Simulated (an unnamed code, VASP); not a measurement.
# BiTeI: VASP beside the unnamed code, part 2 of 2

Aim: how closely do two programs agree when they are given the same cell, functional and k mesh?  The cell comes out of the VASP series on this material, whose earlier steps may have relaxed, scaled or displaced it; both programs get it as it stands.

VASP 6.6.1 and the unnamed code.

So far. Step 4 (Differences): The walks stopped with 0.00 GPa left in the unnamed code and 0.00 GPa in VASP; each walk ends within a tolerance, so the volume difference is uncertain by about these residues over the bulk modulus, most in soft cells.

**5. The unnamed code: relaxation of cell and atoms, PBE**

Level of this step: the unnamed code beside VASP: Kohn-Sham DFT, plane waves, PBE (unnamed code).

The relaxed volume is the usual yardstick between codes: its relative difference is about their pressure difference at one cell divided by the bulk modulus. The cell compared in this pair holds 128.05 Å³, against 107.10 Å³ for the pair before.

The cell comes out of the VASP series on this material, whose earlier steps may have relaxed, scaled or displaced it; both programs get it as it stands.

Contents of input.yaml:

```yaml
crystal:
  lattice:
    - [4.4268983939, 0.0, 0.0]
    - [-2.213449197, 3.8338064691, 0.0]
    - [0.0, 0.0, 7.5447328296]
  atoms:
    - { symbol: Bi, position: [0.0, 0.0, 0.9228939046] }
    - { symbol: I, position: [0.3333333333, 0.6666666667, 0.1990970285] }
    - { symbol: Te, position: [0.6666666667, 0.3333333333, 0.6973090569] }
hamiltonian:
  xc: pbe
  pseudopotentials: { kind: paw }
kpoints:
  mp_grid: { grid: [8, 8, 4] }
scf:
  occupations: { method: gaussian, width: 0.03 }
relax:
  f_tol: 0.01
  max_steps: 60
  cell: { stress_tol: 0.05 }
output:
  forces: true
  stress: true
  write_density: true
  write_potential: true
  elf: true
  volumetric_format: npy
```

Run with:

```bash
$ dft run input.yaml --threads 4 --pin off --max-ram 9216MiB --backend cpu --events-out ev --progress --plain --runs-dir out
```

Numbers of over 12 decimals in the logs are rounded to 6 here.

Log:

```text
[...]
Crystal: 3 atoms, lattice volume = 128.048 Å³
Basis set: ecut = 420 eV, 2515 PW (Γ), exchange–correlation on 60×60×108 points (8 copies of the dense FFT grid, shifted against one another)
Bands: 29, of which v1, the nominal top of the filled ones, is band 24 counted from 1 (23 counted from 0)
Symmetry: 6 space group operations
[...]
--- Relaxed structure (3 steps of the walk, 3 accepted, 1 SCFs on fresh bases) ---
[...]
cell:  # Å, volume = 128.2051 Å³
    - [4.427812, 2.8873674685542225e-11, 2.889894717843197e-19]
    - [-2.213906, 3.834597, -1.4449473589052804e-19]
    - [4.925227916189445e-19, 0, 7.550860]
  atoms:
    - { symbol: Bi, position: [0, 0, 0.922810] }
    - { symbol: I, position: [0.333333, 0.666667, 0.198716] }
    - { symbol: Te, position: [0.666667, 0.333333, 0.697773] }
[key lines of the parts left out:]
SCF converged after 7 iterations
Free energy (F): -26890.547756 eV
Fermi energy:    6.078690 eV
P = ⅓ Tr σ = 0.0072 GPa (0.072 kbar)
```

Run time: 14 s. Hardware: 4 threads of Arm Neoverse V2, shared host; peak memory 0.5 GiB.

**6. VASP: relaxation of cell and atoms, PBE**

The same cell, functional, mesh and smearing now go to VASP, with its own data sets and cutoff.

Contents of INCAR:

```
SYSTEM = BiTeI
PREC = Accurate
ENCUT = 450
EDIFF = 1E-07
NELM = 100
ISMEAR = 0
SIGMA = 0.03
LREAL = .FALSE.
ALGO = Normal
GGA = PE
NBANDS = 20
LORBIT = 11
LWAVE = .FALSE.
LCHARG = .FALSE.
KPAR = 2
IBRION = 2
NSW = 50
ISIF = 3
EDIFFG = -0.002
```

Contents of POSCAR:

```
BiTeI
1.0
    4.4268983939      0.0000000000      0.0000000000
   -2.2134491970      3.8338064691      0.0000000000
    0.0000000000      0.0000000000      7.5447328296
Bi I Te
1 1 1
Direct
    0.0000000000      0.0000000000      0.9228939046
    0.3333333333      0.6666666667      0.1990970285
    0.6666666667      0.3333333333      0.6973090569
```

Contents of KPOINTS:

```
Automatic mesh
0
Gamma
8 8 4
0 0 0
```

PAW data sets: Bi_d, I and Te (PBE family, release 64).

Run with:

```bash
$ mpirun -np 2 vasp_std
```

Log:

```text
[banner, memory and clock lines left out]
running    2 mpi-ranks, on    1 nodes
[...]
LDA part: xc-table for (Slater+PW92), standard interpolation
 POSCAR, INCAR and KPOINTS ok, starting setup
[...]
entering main loop
       N       E                     dE             d eps       ncg     rms          rms(c)
DAV:   1     0.205907810698E+03    0.20591E+03   -0.10892E+04  1400   0.119E+03
DAV:   2     0.841567022662E+01   -0.19749E+03   -0.19144E+03  1600   0.287E+02
DAV:   3    -0.934134908215E+01   -0.17757E+02   -0.17606E+02  1700   0.979E+01
DAV:   4    -0.989875092617E+01   -0.55740E+00   -0.55699E+00  1868   0.201E+01
[...]
DAV:  13    -0.967454706720E+01   -0.23197E-06   -0.18217E-06  1640   0.844E-03    0.184E-03
DAV:  14    -0.967454717882E+01   -0.11162E-06   -0.17379E-07  1264   0.233E-03    0.106E-03
DAV:  15    -0.967454721058E+01   -0.31763E-07   -0.87845E-08  1292   0.156E-03
   1 F= -.96745472E+01 E0= -.96745472E+01  d E =-.967455E+01
[... from here on, the cycles between the ionic steps are left out ...]
   2 F= -.96745480E+01 E0= -.96745480E+01  d E =-.820627E-06
   3 F= -.96745483E+01 E0= -.96745483E+01  d E =-.105010E-05
   4 F= -.96745490E+01 E0= -.96745490E+01  d E =-.729577E-06
   7 F= -.96745604E+01 E0= -.96745604E+01  d E =-.121605E-04
   8 F= -.96745678E+01 E0= -.96745678E+01  d E =-.195729E-04
   9 F= -.96745654E+01 E0= -.96745654E+01  d E =-.171083E-04
  10 F= -.96745697E+01 E0= -.96745697E+01  d E =-.214804E-04
  11 F= -.96745705E+01 E0= -.96745705E+01  d E =-.804104E-06
  12 F= -.96745728E+01 E0= -.96745728E+01  d E =-.302916E-05
  13 F= -.96745755E+01 E0= -.96745755E+01  d E =-.572831E-05
  14 F= -.96745758E+01 E0= -.96745758E+01  d E =-.609497E-05
  15 F= -.96745774E+01 E0= -.96745774E+01  d E =-.153717E-05
  16 F= -.96745807E+01 E0= -.96745807E+01  d E =-.484964E-05
  17 F= -.96745835E+01 E0= -.96745835E+01  d E =-.761564E-05
[...]
reached required accuracy - stopping structural energy minimisation
```

Parts of OUTCAR (step 6):

```text
  Total        0.0024472      0.0024472      0.0032096     -0.0000000     -0.0000000     -0.0000000
  in kB        0.0304805      0.0304805      0.0399763     -0.0000000     -0.0000000     -0.0000000
  external PRESSURE =       0.0336457 kB  Pullay stress =       0.0000000 kB

 POSITION                                       TOTAL-FORCE (eV/Angst)
 -----------------------------------------------------------------------------------
     -0.00000     -0.00000      6.99616        -0.000000     -0.000000      0.000829
     -0.00000      2.55579      1.49953        -0.000000     -0.000000      0.000239
      2.21337      1.27789      5.29415         0.000000      0.000000     -0.001068
 -----------------------------------------------------------------------------------
    total drift:                               -0.000000     -0.000000     -0.000206

  FREE ENERGIE OF THE ION-ELECTRON SYSTEM (eV)
  ---------------------------------------------------
  free  energy   TOTEN  =        -9.6745834516 eV

  energy  without entropy=       -9.6745834516  energy(sigma->0) =       -9.67458345

[... 2 parts as in an earlier step ...]

[... 2 further parts left out ...]
[key lines of the parts left out:]
E-fermi :   3.1332
```

**7. Comparison**

What differs besides the data sets and the points named for the pairs above, as far as they apply: VASP leaves aspherical gradient terms in its spheres out (LASPH is not set), the unnamed code keeps them. Total energies have different zeros and are not compared.

Compared:

```csv
quantity,unnamed code,VASP,difference
volume (Å³),128.21,128.63,-0.33 %
"edge a after relaxation, in the typed setting (Å)",4.428,4.427,+0.02 %
"edge c after relaxation, in the typed setting (Å)",7.551,7.580,-0.38 %
```

The walks stopped with 0.01 GPa left in the unnamed code and 0.00 GPa in VASP; each walk ends within a tolerance, so the volume difference is uncertain by about these residues over the bulk modulus, most in soft cells.

**8. What came out**

| Item | Value |
| --- | --- |
| difference in volume (relaxation of cell and atoms, LDA) | -0.18 % |
| difference in edge c after relaxation, in the typed setting (relaxation of cell and atoms, PBE) | -0.38 % |

**Reading.** The difference in edge c after relaxation, in the typed setting is -0.38 % (relaxation of cell and atoms, PBE), within the 1.2 % picked in this series as the mark of a large difference, as far as the stopping tolerances let one tell. Differences of this kind measure data sets and numerical settings, not the functional's error against experiment.

[Lines on the potential files, build, host, timing and source positions are cut from VASP's logs without a mark.]

[Logs are printed without paths, hosts, clocks, repeated set-up lines and the standing remarks that a program may print on its own settings, such as how far it seeks lower states.]

[Hosts, paths, dates, database ids (printed as entryN), source tags and the programs' standing remarks are cut or masked in the printed files.]
